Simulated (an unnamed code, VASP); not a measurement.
# PbO2: VASP beside the unnamed code

Wanted: the spread between two codes on one cell, functional and k mesh.

Main program and level: unnamed code; plane waves, with VASP 6.6.1 beside it; single point at LDA.

## Step 1: The starting structure

The structure is cubic, space group Fm-3m (No. 225). The conventional cell has a = 5.404 Å, b = 5.404 Å, c = 5.404 Å, α = 90.00°, β = 90.00°, γ = 90.00°. Nearest to O lie 4 Pb at 2.34 Å. Nearest to Pb lie 8 O at 2.34 Å. Farther neighbours and most contacts between anions are not listed.

## Step 2: VASP: single point, LDA

A single point gives forces, pressure and levels at one fixed geometry, so differences don't come from the geometry; what else differs is listed under the comparison.

Lines of VASP's logs that name or quote its potential files are left out.

The input, INCAR:

```
SYSTEM = PbO2
PREC = Accurate
ENCUT = 400
EDIFF = 1E-05
NELM = 100
ISMEAR = 0
SIGMA = 0.05
LREAL = .FALSE.
ALGO = Normal
GGA = CA
NBANDS = 64
LWAVE = .FALSE.
LCHARG = .FALSE.
KPAR = 2
NCORE = 4
ICORELEVEL = 1
```

The input, POSCAR:

```
PbO2
1.0
    0.0000000000      0.0000000000      5.4039840000
    5.4039840000      0.0000000000      0.0000000000
    0.0000000000      5.4039840000      0.0000000000
O Pb O
1 4 7
Direct
    0.7500000000      0.7500000000      0.7500000000
    0.0000000000      0.0000000000      0.0000000000
    0.0000000000      0.5000000000      0.5000000000
    0.5000000000      0.5000000000      0.0000000000
    0.5000000000      0.0000000000      0.5000000000
    0.7500000000      0.2500000000      0.2500000000
    0.2500000000      0.2500000000      0.7500000000
    0.2500000000      0.7500000000      0.2500000000
    0.2500000000      0.2500000000      0.2500000000
    0.2500000000      0.7500000000      0.7500000000
    0.7500000000      0.7500000000      0.2500000000
    0.7500000000      0.2500000000      0.7500000000
```

The input, KPOINTS:

```
Automatic mesh
0
Gamma
3 3 3
0 0 0
```

The projector-augmented-wave data sets are O, Pb_d and O (PBE family, release 64).

Command:

```
mpirun -np 8 vasp_std
```

Numbers of over 12 decimals in the logs are rounded to 6 here.

Output:

```text
[banner, memory and clock lines left out]
running    8 mpi-ranks, on    1 nodes
 distrk:  each k-point on    4 cores,    2 groups
 distr:  one band on    4 cores,    1 groups

 POSCAR found type information on POSCAR O PbO
 POSCAR found :  3 types and      12 ions
|                                                                             |
|               ----> ADVICE to this user running VASP <----                  |
|                                                                             |
|     You enforced a specific xc type in the INCAR file but a different       |
|     [... a line on the potential file left out ...]
|     I HOPE YOU KNOW WHAT YOU ARE DOING!                                     |
|                                                                             |

 LDA part: xc-table for (Slater(with rela. corr.)+CA(PZ))
 , standard interpolation
 POSCAR, INCAR and KPOINTS ok, starting setup
 FFT: planning ... GRIDC
 FFT: planning ... GRID_SOFT
 FFT: planning ... GRID
 WAVECAR not read
 entering main loop
       N       E                     dE             d eps       ncg     rms          rms(c)
DAV:   1     0.142258650624E+04    0.14226E+04   -0.42444E+04   512   0.169E+03
DAV:   2     0.168077900466E+03   -0.12545E+04   -0.12002E+04   576   0.533E+02
DAV:   3    -0.674225583338E+02   -0.23550E+03   -0.22783E+03   672   0.253E+02
DAV:   4    -0.818900906202E+02   -0.14468E+02   -0.14362E+02   680   0.684E+01
DAV:   5    -0.821738023034E+02   -0.28371E+00   -0.28348E+00   632   0.944E+00    0.167E+01
DAV:   6    -0.726172605579E+02    0.95565E+01   -0.35842E+01   712   0.497E+01    0.552E+00
DAV:   7    -0.726136559907E+02    0.36046E-02   -0.32946E+00   552   0.872E+00    0.342E+00
DAV:   8    -0.725267258730E+02    0.86930E-01   -0.91167E-01   760   0.573E+00    0.159E+00
DAV:   9    -0.724719509331E+02    0.54775E-01   -0.21157E-01   728   0.398E+00    0.161E-01
DAV:  10    -0.724742008033E+02   -0.22499E-02   -0.23979E-02   584   0.636E-01    0.139E-01
DAV:  11    -0.724741361202E+02    0.64683E-04   -0.12938E-03   704   0.427E-01    0.375E-02
DAV:  12    -0.724741543747E+02   -0.18254E-04   -0.24669E-04   688   0.977E-02    0.206E-02
DAV:  13    -0.724741550312E+02   -0.65656E-06   -0.31418E-05   408   0.676E-02
   1 F= -.72474155E+02 E0= -.72471746E+02  d E =-.481817E-02
```

Parts of OUTCAR (step 2):

```text
ion  position               nearest neighbor table
   1  0.750  0.750  0.750-   2 2.34   3 2.34   4 2.34   5 2.34
   2  0.000  0.000  0.000-   1 2.34   6 2.34   7 2.34   8 2.34   9 2.34  10 2.34  11 2.34  12 2.34
                             4 3.82   5 3.82   3 3.82   3 3.82   5 3.82   3 3.82   4 3.82   3 3.82
   3  0.000  0.500  0.500-   1 2.34   6 2.34   7 2.34   8 2.34   9 2.34  10 2.34  11 2.34  12 2.34
                             4 3.82   5 3.82   2 3.82   2 3.82   4 3.82   2 3.82   5 3.82   2 3.82
   4  0.500  0.500  0.000-   1 2.34   6 2.34   7 2.34   8 2.34   9 2.34  10 2.34  11 2.34  12 2.34
                             3 3.82   5 3.82   2 3.82   3 3.82   5 3.82   2 3.82   5 3.82   5 3.82
   5  0.500  0.000  0.500-   1 2.34   6 2.34   7 2.34   8 2.34   9 2.34  10 2.34  11 2.34  12 2.34
                             3 3.82   4 3.82   2 3.82   2 3.82   4 3.82   3 3.82   4 3.82   4 3.82
   6  0.750  0.250  0.250-   2 2.34   3 2.34   4 2.34   5 2.34
   7  0.250  0.250  0.750-   2 2.34   3 2.34   4 2.34   5 2.34
   8  0.250  0.750  0.250-   2 2.34   3 2.34   4 2.34   5 2.34
   9  0.250  0.250  0.250-   2 2.34   3 2.34   4 2.34   5 2.34
  10  0.250  0.750  0.750-   2 2.34   3 2.34   4 2.34   5 2.34
  11  0.750  0.750  0.250-   2 2.34   3 2.34   4 2.34   5 2.34
  12  0.750  0.250  0.750-   2 2.34   3 2.34   4 2.34   5 2.34

  LATTYP: Found a simple cubic cell.
 ALAT       =     5.4039840000

 Subroutine GETGRP returns: Found 24 space group operations
 (whereof  6 operations were pure point group operations)

The static configuration has the point symmetry C_3v.
 The point group associated with its full space group is T_d .

 Found      4 irreducible k-points:

   k-points           NKPTS =      4   k-points in BZ     NKDIM =      4   number of bands    NBANDS=     64

   dimension x,y,z NGX =    36 NGY =   36 NGZ =   36
   dimension x,y,z NGXF=    72 NGYF=   72 NGZF=   72

   ENCUT  =  400.0 eV  29.40 Ry    5.42 a.u.   8.81  8.81  8.81*2*pi/ulx,y,z

   NELECT =     104.0000    total number of electrons

 k-points in reciprocal lattice and weights: Automatic mesh
   0.00000000  0.00000000  0.00000000       0.037
   0.33333333  0.00000000  0.00000000       0.222
   0.33333333  0.33333333  0.00000000       0.444
   0.33333333  0.33333333  0.33333333       0.296

 the core state eigenenergies are
   1-  1s   -499.7814
   2-  1s -88081.1446  2s -15742.5504  2p -13497.3149  3s  -3770.7885  3p  -3127.3254
       3d  -2472.3746  4s   -845.2823  4p   -634.4846  4d   -390.8663  4f   -121.8943
       5s   -133.0033  5p    -74.6840
   3-  1s -88081.1446  2s -15742.5504  2p -13497.3149  3s  -3770.7885  3p  -3127.3254
       3d  -2472.3746  4s   -845.2823  4p   -634.4846  4d   -390.8663  4f   -121.8943
       5s   -133.0033  5p    -74.6840
   4-  1s -88081.1446  2s -15742.5504  2p -13497.3149  3s  -3770.7885  3p  -3127.3254
       3d  -2472.3746  4s   -845.2823  4p   -634.4846  4d   -390.8663  4f   -121.8943
       5s   -133.0033  5p    -74.6840
   5-  1s -88081.1446  2s -15742.5504  2p -13497.3149  3s  -3770.7885  3p  -3127.3254
       3d  -2472.3746  4s   -845.2823  4p   -634.4846  4d   -390.8663  4f   -121.8943
       5s   -133.0033  5p    -74.6840
   6-  1s   -499.7826
   7-  1s   -499.7826
   8-  1s   -499.7826
   9-  1s   -499.7790
  10-  1s   -499.7835
  11-  1s   -499.7835
  12-  1s   -499.7835

 E-fermi :   5.3133

 k-point     1 :       0.0000    0.0000    0.0000
  band No.  band energies     occupation
    ...
     49       5.1347      2.00000
     50       5.1347      2.00000
     51       5.1353      2.00000
     52       5.1353      2.00000
     53       5.1353      2.00000
     54       6.8466      0.00000
     55       6.8466      0.00000
     56       6.8466      0.00000
     57      11.3198      0.00000
     58      11.3198      0.00000
    ...

 k-point     2 :       0.3333    0.0000    0.0000
  band No.  band energies     occupation
    ...
     48       4.9037      2.00000
     49       4.9260      2.00000
     50       4.9260      2.00000
     51       5.2644      1.83333
     52       5.2644      1.83333
     53       5.5534      0.00000
     54       6.6621      0.00000
     55       7.2983      0.00000
     56       7.2983      0.00000
     57      10.5704      0.00000
    ...

 k-point     3 :       0.3333    0.3333    0.0000
  band No.  band energies     occupation
    ...
     48       4.5571      2.00000
     49       4.6260      2.00000
     50       4.9591      2.00000
     51       4.9597      2.00000
     52       5.0062      2.00000
     53       6.6005      0.00000
     54       7.2420      0.00000
     55       7.2421      0.00000
     56       7.5017      0.00000
     57      11.5283      0.00000
    ...

  Total      -15.6135657    -15.6135657    -15.6135657     -0.0000000     -0.0000000     -0.0000000
  in kB     -158.5150546   -158.5150546   -158.5150546     -0.0000000     -0.0000000     -0.0000000
  external PRESSURE =    -158.5150546 kB  Pullay stress =       0.0000000 kB

  energy-cutoff  :      400.00
  volume of cell :      157.81
      direct lattice vectors                 reciprocal lattice vectors
     0.000000000  0.000000000  5.403984000     0.000000000  0.000000000  0.185048660
     5.403984000  0.000000000  0.000000000     0.185048660  0.000000000  0.000000000
     0.000000000  5.403984000  0.000000000     0.000000000  0.185048660  0.000000000

 POSITION                                       TOTAL-FORCE (eV/Angst)
 -----------------------------------------------------------------------------------
      4.05299      4.05299      4.05299         0.000000      0.000000      0.000000
      0.00000      0.00000      0.00000        -0.000105     -0.000105     -0.000105
      2.70199      2.70199      0.00000         0.000105      0.000105     -0.000105
      2.70199      0.00000      2.70199         0.000105     -0.000105      0.000105
      0.00000      2.70199      2.70199        -0.000105      0.000105      0.000105
      1.35100      1.35100      4.05299         0.000000      0.000000      0.000000
      1.35100      4.05299      1.35100         0.000000     -0.000000      0.000000
      4.05299      1.35100      1.35100         0.000000     -0.000000      0.000000
      1.35100      1.35100      1.35100         0.000000      0.000000      0.000000
      4.05299      4.05299      1.35100         0.000000     -0.000000      0.000000
      4.05299      1.35100      4.05299         0.000000     -0.000000      0.000000
      1.35100      4.05299      4.05299         0.000000     -0.000000      0.000000
 -----------------------------------------------------------------------------------
    total drift:                                0.000000      0.000000      0.000000

  FREE ENERGIE OF THE ION-ELECTRON SYSTEM (eV)
  ---------------------------------------------------
  free  energy   TOTEN  =       -72.4741550312 eV

  energy  without entropy=      -72.4693368605  energy(sigma->0) =      -72.47174595

[... 1 further part left out ...]
```

The k-mesh is coarse for a metal. These are scalar-relativistic Kohn-Sham levels of the ground state, with no core hole, so they are not binding energies. The PAW data sets were made with PBE, though LDA sets exist; this is a small mismatch.

## Step 3: unnamed code: single point, LDA

The unnamed code runs on its default PAW (the set named soft_2) files.

The same cell, functional (in two slightly different forms), mesh and smearing now go to the unnamed code, which takes its cutoff from its data sets.

The input, input.yaml:

```yaml
crystal:
  lattice:
    - [0.0, 0.0, 5.403984]
    - [5.403984, 0.0, 0.0]
    - [0.0, 5.403984, 0.0]
  atoms:
    - { symbol: O, position: [0.75, 0.75, 0.75] }
    - { symbol: Pb, position: [0.0, 0.0, 0.0] }
    - { symbol: Pb, position: [0.0, 0.5, 0.5] }
    - { symbol: Pb, position: [0.5, 0.5, 0.0] }
    - { symbol: Pb, position: [0.5, 0.0, 0.5] }
    - { symbol: O, position: [0.75, 0.25, 0.25] }
    - { symbol: O, position: [0.25, 0.25, 0.75] }
    - { symbol: O, position: [0.25, 0.75, 0.25] }
    - { symbol: O, position: [0.25, 0.25, 0.25] }
    - { symbol: O, position: [0.25, 0.75, 0.75] }
    - { symbol: O, position: [0.75, 0.75, 0.25] }
    - { symbol: O, position: [0.75, 0.25, 0.75] }
hamiltonian:
  xc: lda
  pseudopotentials: { kind: paw }
kpoints:
  mp_grid: { grid: [3, 3, 3] }
scf:
  occupations: { method: gaussian, width: 0.05 }
  n_extra_bands: 7
output:
  forces: true
  stress: true
  eigenvalues: true
```

Command:

```
dft run input.yaml --threads 4 --pin off --max-ram 9216MiB --backend cpu --events-out ev --progress --plain --runs-dir out
```

Output:

```text
scf.n_extra_bands = 7 over 52 filled bands (N_el = 104.0): the run solves 59 bands
Engine: dft, aarch64-unknown-linux-gnu
Pseudopotentials: kind: paw
Pseudopotential: O, paw, valence charge 6, recommended cutoff 420 eV (normal), O.paw
Pseudopotential: Pb, paw, valence charge 14, recommended cutoff 420 eV (normal), Pb.paw
Functional definition: SPW92
  exchange = slater_x
  correlation = pw_c
Crystal: 12 atoms, lattice volume = 157.813 Å³
Basis set: ecut = 420 eV, 3071 PW (Γ)
Bands: 59, of which v1, the nominal top of the filled ones, is band 52 counted from 1 (51 counted from 0)
Symmetry: 192 space group operations
Space group: Fm-3m (ITA 225), of the structure as read, at distance tolerance 5.4e-5 Å
k-points: 4 of 27
Non-local potential: O, projectors of the file, l = 0: 2, l = 1: 2, l = 2: 1
Non-local potential: Pb, projectors of the file, l = 0: 2, l = 1: 2, l = 2: 2, l = 3: 2
PAW form: soft (Blöchl's): semilocal exchange-correlation on the pseudo side does not see the compensation charge
PAW frozen core: O, regenerated for the run's functional, and the local potential with it (the file was generated under x = pbe(κ = 0.804, μ = 0.219515), c = pbe(β = 0.066725))
PAW frozen core: Pb, regenerated for the run's functional, and the local potential with it (the file was generated under x = pbe(κ = 0.804, μ = 0.219515), c = pbe(β = 0.066725))
PAW one-centre angular grid: O, 110 points (default); XC on 64 Gauss nodes
PAW one-centre angular grid: Pb, 590 points (default); XC on 64 Gauss nodes
Initial density: superposition of atomic densities (neutral atoms: chi_scale 0, normalization atom), corrected by the library's trained network
Initial wavefunctions: pseudopotential atomic-orbital guess
Functional: x = slater, c = lda
SCF iter   1: F=—  HF=-50840.410958 eV  |F-HF|=—  |Δ(HF+E_count)|=         —  Δρ=1.70e-2  dr2=3.82e-1  ethr=1.77e-3  ⟨swp⟩=6.5  Hψ=1040  notcnv=0
preconditioner: auto → LDOS  [insulator: Δε(μ)=0.196 eV  Ē_g=13.560 eV  σ=0.050 eV  W_gap=0.92  n_scr=32 (ndim 8)  ℏωp=30.1 eV  f_vac=0.058  D(μ)=3.86/eV (n_scr^D=26)  ε∞_Penn≈5.9  β→1.0]
SCF iter   2: F=—  HF=-50840.368914 eV  |F-HF|=—  |Δ(HF+E_count)|=   4.20e-2  Δρ=1.53e-2  dr2=2.54e-1  ethr=3.68e-4  ⟨swp⟩=3.0  Hψ=523  notcnv=0  defer=8
SCF iter   3: F=—  HF=-50840.293119 eV  |F-HF|=—  |Δ(HF+E_count)|=   7.58e-2  Δρ=9.72e-4  dr2=1.16e-3  ethr=2.45e-4  ⟨swp⟩=2.5  Hψ=455  notcnv=0  defer=8
SCF iter   4: F=—  HF=-50840.293079 eV  |F-HF|=—  |Δ(HF+E_count)|=   4.06e-5  Δρ=1.83e-4  dr2=1.72e-5  ethr=1.12e-6  ⟨swp⟩=3.5  Hψ=508  notcnv=0  defer=8
SCF iter   5: F=—  HF=-50840.293081 eV  |F-HF|=—  |Δ(HF+E_count)|=   2.44e-6  Δρ=2.45e-5  dr2=6.57e-7  ethr=1.66e-8  ⟨swp⟩=2.2  Hψ=407  notcnv=0  defer=8
SCF iter   6: F=-50840.293081 eV  HF=-50840.293081 eV  |F-HF|=8.14e-8  |Δ(HF+E_count)|=   6.89e-8  Δρ=7.26e-6  dr2=9.20e-8  ethr=9.62e-11  ⟨swp⟩=12.5  Hψ=1175  notcnv=0
SCF 1 converged in 6 iterations: F = -50840.293081 eV  dr2 = 9.20e-8
  greatest PAW one-centre occupation: 0.986 electrons in one spin orbital (limit 2), on the Pb atom at site 4 (counted from 0), in its partial waves of l = 2
SCF converged after 6 iterations
Free energy (F): -50840.293081 eV
Harris-Foulkes:  -50840.293081 eV  (|F-HF|=8.14e-8)
Internal energy: -50840.288263 eV  (E = F + TS)
E sigma→0 (E₀):  -50840.290672 eV
Entropy (-TS):   -0.004818 eV (-0.402 meV/atom)
Fermi energy:    9.290665 eV
--- Per-component energies (eV) ---
  E_band       = -55.886522
  E_kinetic    = 2543.927975
  E_local      = -6035.520041  (includes V_loc(G=0)·N_el)
  E_nonlocal   = 1834.406661
  E_hartree    = 2279.923335
  E_xc         = -1435.674595
  E_vxc        = -1255.999129  (∫ρ·V_xc dr)
  E_paw        = -41625.419093  (= ΣΔE_a)
  E_vpaw       = -1702.562911  (= ΣTr[D̂ρ^β])
  E_aug_tail   = 0.019718  (compensation charges beyond the density's cutoff)
  E_ewald      = -8402.416740
  E_core_change = 0.464517  (= ΣΔE_core)
  E_smearing   = -0.004818  (= −TS)
  E_closure    = 0.000000  (closes the sum)
  Σ components = -50840.293081   (vs F -50840.293081, Δ=0.00e0)
--- Forces (eV/Å), atoms counted from 1 ---
  atom   1  O     -0.00000000    -0.00000000    -0.00000000
  atom   2  Pb     0.00000000    -0.00000000    -0.00000000
  atom   3  Pb     0.00000000    -0.00000000    -0.00000000
  atom   4  Pb     0.00000000    -0.00000000    -0.00000000
  atom   5  Pb     0.00000000    -0.00000000     0.00000000
  atom   6  O      0.00000000     0.00000000    -0.00000000
  atom   7  O     -0.00000000     0.00000000     0.00000000
  atom   8  O     -0.00000000    -0.00000000     0.00000000
  atom   9  O      0.00000000     0.00000000     0.00000000
  atom  10  O      0.00000000     0.00000000     0.00000000
  atom  11  O     -0.00000000     0.00000000    -0.00000000
  atom  12  O      0.00000000    -0.00000000    -0.00000000
  max |Σ_I F_I| component: 1.07e-18 eV/Å
--- Stress (GPa, compression-positive) ---
      -10.500099       0.000000      -0.000000
       -0.000000     -10.500099      -0.000000
        0.000000      -0.000000     -10.500099
  P = ⅓ Tr σ = -10.5001 GPa (-105.001 kbar)
--- Band table (eV) ---
  k-point 0: bands = [... 48 lower, 9.1137, 9.1137, 9.1137, 9.1137, 9.1137, 10.7908, 10.7908, 10.7908, ... 3 higher]
  k-point 1: bands = [... 48 lower, 8.9007, 8.9007, 9.2418, 9.2418, 9.5069, 10.6042, 11.2376, 11.2376, ... 3 higher]
  k-point 2: bands = [... 48 lower, 8.6065, 8.9338, 8.9338, 8.9882, 10.5502, 11.1815, 11.1815, 11.4397, ... 3 higher]
  k-point 3: bands = [... 48 lower, 8.3115, 8.3181, 8.3181, 8.3181, 11.1890, 11.5407, 11.5407, 11.5407, ... 3 higher]
```

It took 1.9 s on 4 threads of Arm Neoverse N1, shared host; peak memory 0.43 GiB.

The column dr2 measures how far the density is from self-consistency, as an energy; F and HF (Harris–Foulkes) agree once it is small.

The run ends at a pressure of -10.50 GPa.

## Step 4: Comparison

Known differences besides the PAW data sets themselves: the two LDA forms differ slightly; the cutoff is 420 eV in the unnamed code and 400 eV in VASP; the unnamed code makes its cores anew for this functional, VASP keeps those of its PBE data sets. Total energies have different zeros and are not compared.

Both answers:

| quantity | unnamed code | VASP | difference |
| --- | --- | --- | --- |
| pressure (GPa) | -10.50 | -15.85 | +5.35 |

The unnamed code's pressure holds a Pulay correction of 0.85 GPa; VASP's holds none.

## Step 5: Further runs

The difference is large enough to ask for its cause, so further runs change the set-up of one program at a time, as the table lists.

| run | difference in pressure (GPa) |
| --- | --- |
| as above | 5.4 |
| cores kept as stored, as VASP does, whose cores stay as stored | 5.4 |
| unnamed code's all-electron LAPW method | 5.4 |
| unnamed code's larger PAW set (cutoff 900 eV) | 5.5 |
| norm-conserving potentials (cutoff 1143 eV) | 5.9 |

Wall times of the further runs, in the table's order: the unnamed code 2.7 s, the unnamed code 25 s, the unnamed code 4.5 s and the unnamed code 4.6 s, on 4 threads of Arm Neoverse N1, shared host.

## Step 6: What came out

| Quantity | Value |
| --- | --- |
| difference in pressure (single point, LDA) | 5.4 GPa |

In words: The difference in pressure is 5.4 GPa (single point, LDA), beyond the 1 GPa picked in this series as the mark of a large difference. For single point, LDA: no further run halves the difference in pressure; only the unnamed code's side was varied, and the unnamed code's runs with other potentials lie closer to each other than to VASP, which for this quantity points to VASP's side; this was not tested here. The all-electron run, which needs no data set, lies 5.4 GPa from VASP and 0.035 GPa from the unnamed code's PAW result, so it sides with the unnamed code. How closely two codes agree says nothing of how well the functional describes the real material.

[Lines on the potential files, build, host, timing and source positions are cut from VASP's logs without a mark.]

[Logs are printed without paths, hosts, clocks, repeated set-up lines and the standing remarks that a program may print on its own settings, such as how far it seeks lower states.]

[Hosts, paths, dates, database ids (printed as entryN), source tags and the programs' standing remarks are cut or masked in the printed files.]
